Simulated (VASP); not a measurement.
# YS (I4/mmm) in VASP: a series of runs

The runs below take YS through single point, with r2SCAN.

All numbers are computed with VASP 6.6.1; they aren't measurements. Logs are shortened: lines on timing, memory, paths and dates and some standing lists are left out, and cuts for length are marked.

### 1 The cell of the first run

The structure is tetragonal, space group I4/mmm (No. 139). Conventional cell: a = 4.355 Å, b = 4.355 Å, c = 4.355 Å, α = 90.00°, β = 90.00°, γ = 90.00°. Y (site symmetry 4/mmm) has 2 S at 2.18 Å within 2.9 Å. S (site symmetry 4/mmm) has 2 Y at 2.18 Å within 2.9 Å.

### 2 Single point, r2SCAN

Contents of POSCAR:

```
YS
1.0
    0.0000000000      3.0797980349      2.1774172106
    3.0797980349      0.0000000000      2.1774172106
    3.0797980349      3.0797980349      0.0000000000
Y S
1 1
Direct
    0.5000000000      0.5000000000      0.5000000000
    0.0000000000      0.0000000000      0.0000000000
```

Contents of INCAR.step1:

```
SYSTEM = YS
PREC     = Accurate       ! precision mode
ENCUT    = 520            ! plane-wave cutoff, eV
ISMEAR   = 0              ! smearing method
SIGMA    = 0.15           ! smearing width, eV
LREAL    = .FALSE.        ! projectors in reciprocal space
LASPH    = .TRUE.         ! aspherical terms in the spheres
NELM     = 100            ! most SCF steps
NBANDS   = 16             ! bands
GGA      = PE             ! functional
ALGO     = Normal         ! electronic algorithm
EDIFF    = 1E-4           ! SCF threshold, eV
LWAVE    = .TRUE.         ! write WAVECAR
LCHARG   = .FALSE.        ! write CHGCAR
```

Contents of INCAR.step2:

```
SYSTEM = YS
PREC     = Accurate       ! precision mode
ENCUT    = 520            ! plane-wave cutoff, eV
EDIFF    = 1E-6           ! SCF threshold, eV
ISMEAR   = 0              ! smearing method
SIGMA    = 0.15           ! smearing width, eV
LREAL    = .FALSE.        ! projectors in reciprocal space
LASPH    = .TRUE.         ! aspherical terms in the spheres
NELM     = 100            ! most SCF steps
ALGO     = Normal         ! electronic algorithm
ISIF     = 2              ! what is computed and relaxed
LWAVE    = .FALSE.        ! write WAVECAR
LCHARG   = .TRUE.         ! write CHGCAR
METAGGA  = R2SCAN         ! meta-GGA
LMIXTAU  = .TRUE.       
LELF     = .TRUE.         ! ELF
LVHAR    = .TRUE.       
NBANDS   = 16             ! bands
ISTART   = 1
```

Contents of KPOINTS:

```
Automatic mesh
0
G
  16 16 16
  0 0 0
```

Potentials or basis: VASP PAW PBE potentials, release 64 (Y_sv, S).

Run with:

```sh
cat potpaw_PBE.64/Y_sv/POTCAR potpaw_PBE.64/S/POTCAR > POTCAR
cp INCAR.step1 INCAR
mpirun -np 1 vasp_std > vasp.out
cp INCAR.step2 INCAR
mpirun -np 1 vasp_std > vasp.out
```

OUTCAR:

```text
SYSTEM = YS
   PREC = Accurate
   ENCUT = 520
   EDIFF = 1E-6
   ISMEAR = 0
   LREAL = .FALSE.
   LASPH = .TRUE.
   NELM = 100
   ISIF = 2
   METAGGA = R2SCAN
   ISTART = 1

 ion  position               nearest neighbor table
   1  0.500  0.500  0.500-   2 2.18   2 2.18   2 3.08   2 3.08   2 3.08   2 3.08
   2  0.000  0.000  0.000-   1 2.18   1 2.18   1 3.08   1 3.08   1 3.08   1 3.08

  LATTYP: Found a body centered tetragonal cell.
 ALAT       =     4.3554921503
 C/A-ratio  =     0.9998489886

  Lattice vectors:

 A1 = (   0.0000000000,  -3.0797980349,  -2.1774172106)
 A2 = (   0.0000000000,   3.0797980349,  -2.1774172106)
 A3 = (   3.0797980349,   0.0000000000,   2.1774172106)

Analysis of symmetry for initial positions (statically):
=====================================================================
 Subroutine PRICEL returns:
 Original cell was already a primitive cell.

 Routine SETGRP: Setting up the symmetry group for a
 body centered tetragonal supercell.

 Subroutine GETGRP returns: Found 16 space group operations
 (whereof 16 operations were pure point group operations)
 out of a pool of 16 trial point group operations.

The static configuration has the point symmetry D_4h.

Analysis of symmetry for dynamics (positions and initial velocities):
=====================================================================
 Subroutine PRICEL returns:
 Original cell was already a primitive cell.

 Routine SETGRP: Setting up the symmetry group for a
 body centered tetragonal supercell.

 Subroutine GETGRP returns: Found 16 space group operations
 (whereof 16 operations were pure point group operations)
 out of a pool of 16 trial point group operations.

The dynamic configuration has the point symmetry D_4h.

 Subroutine INISYM returns: Found 16 space group operations
 (whereof 16 operations are pure point group operations),
 and found     1 'primitive' translations

----------------------------------------------------------------------------------------

                                     Primitive cell

  volume of cell :      41.3063

  direct lattice vectors                    reciprocal lattice vectors
     0.000000000  3.079798035  2.177417211    -0.162348308  0.162348308  0.229629856
     3.079798035  0.000000000  2.177417211     0.162348308 -0.162348308  0.229629856
     3.079798035  3.079798035  0.000000000     0.162348308  0.162348308 -0.229629856

  length of vectors
     3.771776988  3.771776988  4.355492150     0.324721137  0.324721137  0.324721137

[... 81 lines left out ...]
   LREAL  =      F    real-space projection
   EDIFFG = 0.1E-04   stopping-criterion for IOM
   NSW    =      0    number of steps for IOM
   IBRION =     -1    ionic relax: 0-MD 1-quasi-New 2-CG
   NFREE  =      0    steps in history (QN), initial steepest desc. (CG)
   ISIF   =      2    stress and relaxation
   ISYM   =      2    0-nonsym 1-usesym 2-fastsym
   POTIM  = 0.5000    time-step for ionic-motion
   TEBEG  =    0.0;   TEEND  =   0.0 temperature during run
   PSTRESS=    0.0 pullay stress
   NELECT =      17.0000    total number of electrons
   NUPDOWN=      -1.0000    fix difference up-down
   EMIN   =  10.00;   EMAX   =-10.00  energy-range for DOS
   EFERMI =   0.00;   METHOD = LEGACY
   ISMEAR =     0;   SIGMA  =   0.15  broadening in eV -4-tet -1-fermi 0-gaus
   EFERMI_NEDOS =   21; number of points for ismear=-14 and -15
   IALGO  =     38    algorithm
   IMIX   =      4    mixing-type and parameters
     AMIX     =   0.40;   BMIX     =  1.00
     AMIX_MAG =   1.60;   BMIX_MAG =  1.00
  volume/ion in A,a.u.               =      20.65       139.37
  Fermi-wavevector in a.u.,A,eV,Ry     =   1.217734  2.301184 20.175754  1.482876
  Thomas-Fermi vector in A             =   2.353044
   LORBIT       =      0    0 simple, 1 ext, 2 COOP (PROOUT), +10 PAW based schemes
   METAGGA = R2SCAN    functional components
   LHFCALC =     F    Hartree Fock is set to
   AEXX    =    0.0000 exact exchange contribution
   IVDW    =     0    specifies the selected vdW correction
   LEPSILON=     F    determine dielectric tensor
   LRPA    =     F    only Hartree local field effects (RPA)
 non-spin polarized calculation
 Gauss-broadening in eV      SIGMA  =   0.15
  energy-cutoff  :      520.00
  volume of cell :       41.31
 maximum number of plane-waves:      1144
   NGX = 13   NGY = 13   NGZ = 17

 number of electron      17.0000002 magnetization

 Free energy of the ion-electron system (eV)
  ---------------------------------------------------
  ext. energy  EPLUGINS =         0.00000000
  ---------------------------------------------------
  free energy    TOTEN  =       -28.98904556 eV

  energy without entropy =      -28.97673359  energy(sigma->0) =      -28.98288958

 E-fermi :   6.7970     XC(G=0): -10.8699

 val. band max:        6.7964865153   @ k =   0.5000   0.1875   0.0000
 cond. band min:       6.8038138435   @ k =   0.3750   0.2500   0.1250
 fundamental gap:      0.0073273282
 Fermi energy:         6.7970346245

 k-point     1 :       0.0000    0.0000    0.0000
  band No.  band energies     occupation
      1     -37.6459      2.00000
      2     -17.7923      2.00000
      3     -16.9035      2.00000
      4     -16.9035      2.00000
      5      -9.3264      2.00000
      6       2.7102      2.00000
[... 433 lines left out ...]
      3     -16.9254      2.00000
      4     -16.9130      2.00000
      5      -9.2774      2.00000
      6       2.2168      2.00000
[... 8 lines left out ...]
     15      15.5169      0.00000
     16      16.0855      0.00000

 [... further k-points ...]

------------------------ aborting loop because EDIFF is reached ----------------------------------------

  FORCE on cell =-STRESS in cart. coord.  units (eV):
  Direction    XX          YY          ZZ          XY          YZ          ZX
  --------------------------------------------------------------------------------------
  -------------------------------------------------------------------------------------
  Total       -2.5889127     -2.5889127     38.6824843      0.0000000      0.0000000      0.0000000
  in kB     -100.4180698   -100.4180698   1500.4060914      0.0000000      0.0000000      0.0000000
  external PRESSURE =     433.1899840 kB  Pullay stress =       0.0000000 kB

 VOLUME and BASIS-vectors are now :
 -----------------------------------------------------------------------------
  energy-cutoff  :      520.00
  volume of cell :       41.31
      direct lattice vectors                 reciprocal lattice vectors
     0.000000000  3.079798035  2.177417211    -0.162348308  0.162348308  0.229629856
     3.079798035  0.000000000  2.177417211     0.162348308 -0.162348308  0.229629856
     3.079798035  3.079798035  0.000000000     0.162348308  0.162348308 -0.229629856

 POSITION                                       TOTAL-FORCE (eV/Angst)
 -----------------------------------------------------------------------------------
      3.07980      3.07980      2.17742        -0.000000      0.000000     -0.000000
      0.00000      0.00000      0.00000         0.000000     -0.000000      0.000000
 -----------------------------------------------------------------------------------
    total drift:                                0.000000      0.000000      0.000000

  FREE ENERGIE OF THE ION-ELECTRON SYSTEM (eV)
  ---------------------------------------------------
  free  energy   TOTEN  =       -28.9890455644 eV

  energy  without entropy=      -28.9767335872  energy(sigma->0) =      -28.98288958
```

Run time: 6.6 min. Hardware: 1 thread of AMD EPYC 9R45 (Zen 5), shared host; peak memory 0.35 GiB.

What came out:

| Quantity | Value |
| --- | --- |
| Free energy | -28.9890 eV |
| Pressure | 43.3 GPa |
| Band gap on the k mesh | zero (an odd number of electrons rules out a gap without spin polarisation) |

Caveat: the stress differs along the axes, from -10 to 150 GPa; the PAW data sets were made with another functional, which shifts forces and pressure a little; an odd number of electrons without spin polarisation forces a metal; a magnetic or distorted state may lie lower.

### 3 Single point, r2SCAN

Contents of POSCAR:

```
YS
1.0
    0.0000000000      2.4444373202      3.4564343707
    2.4444373202      0.0000000000      3.4564343707
    2.4444373202      2.4444373202      0.0000000000
Y S
1 1
Direct
    0.5000000000      0.5000000000      0.5000000000
    0.0000000000      0.0000000000      0.0000000000
```

Contents of INCAR.step1:

```
ALGO = Normal ; EDIFF = 1E-4
ENCUT = 520 ; GGA = PE
ISMEAR = 0 ; LASPH = True
LCHARG = False ; LREAL = False
LWAVE = True ; NBANDS = 16
NELM = 60 ; PREC = Accurate
SIGMA = 0.15
```

Contents of INCAR.step2:

```
ALGO = Normal ; EDIFF = 1E-7
ENCUT = 520 ; ISIF = 2
ISMEAR = 0 ; ISTART = 1
LASPH = True ; LCHARG = False
LMIXTAU = True ; LREAL = False
LWAVE = False ; METAGGA = R2SCAN
NBANDS = 16 ; NELM = 60
PREC = Accurate ; SIGMA = 0.15
```

Contents of KPOINTS:

```
k-points
0
Gamma
  16 16 16
```

Potentials or basis: VASP PAW PBE potentials, release 64 (Y_sv, S).

Run with:

```sh
cat potpaw_PBE.64/Y_sv/POTCAR potpaw_PBE.64/S/POTCAR > POTCAR
cp INCAR.step1 INCAR
mpirun -np 1 vasp_std > vasp.out
cp INCAR.step2 INCAR
mpirun -np 1 vasp_std > vasp.out
```

Run time: 13 min. Hardware: 1 thread of AMD EPYC 9R45 (Zen 5), shared host; peak memory 0.36 GiB.

Results (log left out):

| Item | Value |
| --- | --- |
| Free energy | -31.0466 eV |
| Pressure | 29.4 GPa |
| Band gap on the k mesh | zero (an odd number of electrons rules out a gap without spin polarisation) |

Stress tensor (GPa, compression positive):
```
48.55  0.00  0.00
 0.00 48.55  0.00
 0.00  0.00 -8.93
```

Levels at points of the mesh, in eV from the Fermi level:
| k point | band 5 | band 6 | band 7 | band 8 | band 9 | band 10 | band 11 | band 12 |
| --- | --- | --- | --- | --- | --- | --- | --- | --- |
| (0.00, 0.00, 0.00) | -16.12 | -4.26 | -3.18 | -3.18 | -1.99 | -1.76 | 1.45 | 1.52 |
| (0.50, 0.00, 0.00) | -13.95 | -7.66 | -6.07 | -5.94 | 1.83 | 2.96 | 3.54 | 4.11 |
| (0.50, 0.50, 0.00) | -15.83 | -6.42 | -3.39 | -3.39 | -2.54 | 1.65 | 3.59 | 3.59 |
| (0.50, 0.00, 0.50) | -15.59 | -4.77 | -4.51 | -4.20 | -1.86 | 1.49 | 1.98 | 5.00 |

Caveat: the stress differs along the axes, from -9 to 49 GPa; the PAW data sets were made with another functional, which shifts forces and pressure a little; an odd number of electrons without spin polarisation forces a metal; a magnetic or distorted state may lie lower.

### 4 Single point, r2SCAN

Contents of POSCAR:

```
YS
1.0
    0.0000000000      2.8963812913      2.4619240976
    2.8963812913      0.0000000000      2.4619240976
    2.8963812913      2.8963812913      0.0000000000
Y S
1 1
Direct
    0.5000000000      0.5000000000      0.5000000000
    0.0000000000      0.0000000000      0.0000000000
```

Contents of INCAR.step1:

```
SYSTEM = YS
PREC     = Accurate       ! precision mode
ENCUT    = 520            ! plane-wave cutoff, eV
ISMEAR   = 0              ! smearing method
SIGMA    = 0.15           ! smearing width, eV
LREAL    = .False.        ! projectors in reciprocal space
LASPH    = .True.         ! aspherical terms in the spheres
NELM     = 80             ! most SCF steps
NBANDS   = 16             ! bands
GGA      = PE             ! functional
ALGO     = Normal         ! electronic algorithm
EDIFF    = 1E-4           ! SCF threshold, eV
LWAVE    = .True.         ! write WAVECAR
LCHARG   = .False.        ! write CHGCAR
```

Contents of INCAR.step2:

```
SYSTEM = YS
PREC     = Accurate       ! precision mode
ENCUT    = 520            ! plane-wave cutoff, eV
EDIFF    = 1E-7           ! SCF threshold, eV
ISMEAR   = 0              ! smearing method
SIGMA    = 0.15           ! smearing width, eV
LREAL    = .False.        ! projectors in reciprocal space
LASPH    = .True.         ! aspherical terms in the spheres
NELM     = 80             ! most SCF steps
ALGO     = Normal         ! electronic algorithm
ISIF     = 2              ! what is computed and relaxed
LWAVE    = .False.        ! write WAVECAR
LCHARG   = .True.         ! write CHGCAR
METAGGA  = R2SCAN         ! meta-GGA
LMIXTAU  = .True.       
LELF     = .True.         ! ELF
LVHAR    = .True.       
NBANDS   = 16             ! bands
ISTART   = 1
```

Contents of KPOINTS:

```
Automatic mesh
0
Gamma
  16 16 16
  0 0 0
```

Run with:

```sh
cat potpaw_PBE.64/Y_sv/POTCAR potpaw_PBE.64/S/POTCAR > POTCAR
cp INCAR.step1 INCAR
mpirun -np 1 vasp_std > vasp.out
cp INCAR.step2 INCAR
mpirun -np 1 vasp_std > vasp.out
```

Wall time 10 min (1 thread of AMD EPYC 9R45 (Zen 5), shared host); peak memory 0.36 GiB.

Results (log left out):

| Item | Value |
| --- | --- |
| Free energy | -32.1780 eV |
| Pressure | 10.2 GPa |
| Band gap on the k mesh | zero (an odd number of electrons rules out a gap without spin polarisation) |

Stress tensor (GPa, compression positive):
```
-7.17  0.00  0.00
 0.00 -7.17  0.00
 0.00  0.00 44.92
```

Levels at points of the mesh, in eV from the Fermi level:
```
           k point  band 7  band 8  band 9  band 10  band 11  band 12
(0.00, 0.00, 0.00)   -4.09   -3.36   -0.64    -0.64    -0.44     0.27
(0.50, 0.00, 0.00)   -5.98   -5.88    2.02     2.47     3.44     3.52
(0.50, 0.50, 0.00)   -5.06   -5.06   -2.43     2.58     3.46     3.46
(0.50, 0.00, 0.50)   -4.54   -4.00   -2.33     1.24     3.39     4.00
```

Caveat: the stress differs along the axes, from -7 to 45 GPa; the PAW data sets were made with another functional, which shifts forces and pressure a little; an odd number of electrons without spin polarisation forces a metal; a magnetic or distorted state may lie lower.

### 5 Summary

| cell | gap on the mesh (eV) | pressure (GPa) |
| --- | --- | --- |
| a = 3.772, b = 3.772, c = 4.355 Å, angles 54.7, 54.7, 70.5°, 2 atoms | none | 43.3 |
| a = 4.233, b = 4.233, c = 3.457 Å, angles 65.9, 65.9, 48.2°, 2 atoms | none | 29.4 |
| a = 3.801, b = 3.801, c = 4.096 Å, angles 57.4, 57.4, 65.2°, 2 atoms | none | 10.2 |

Alike in all rows: task single point; level r2SCAN; potentials or basis VASP PAW PBE potentials, release 64 (Y_sv, S); no spin polarisation; k mesh 16 × 16 × 16; cutoff (eV) 520; smearing gaussian 0.15 eV.

Caveats: the PAW data sets were made with another functional, which shifts forces and pressure a little; an odd number of electrons without spin polarisation forces a metal; a magnetic or distorted state may lie lower; the stress differs along the axes, from -10 to 150 GPa (at least some runs); the stress differs along the axes, from -9 to 49 GPa (at least some runs); the stress differs along the axes, from -7 to 45 GPa (at least some runs).

Absolute energies hang on the potentials; compare differences alone.
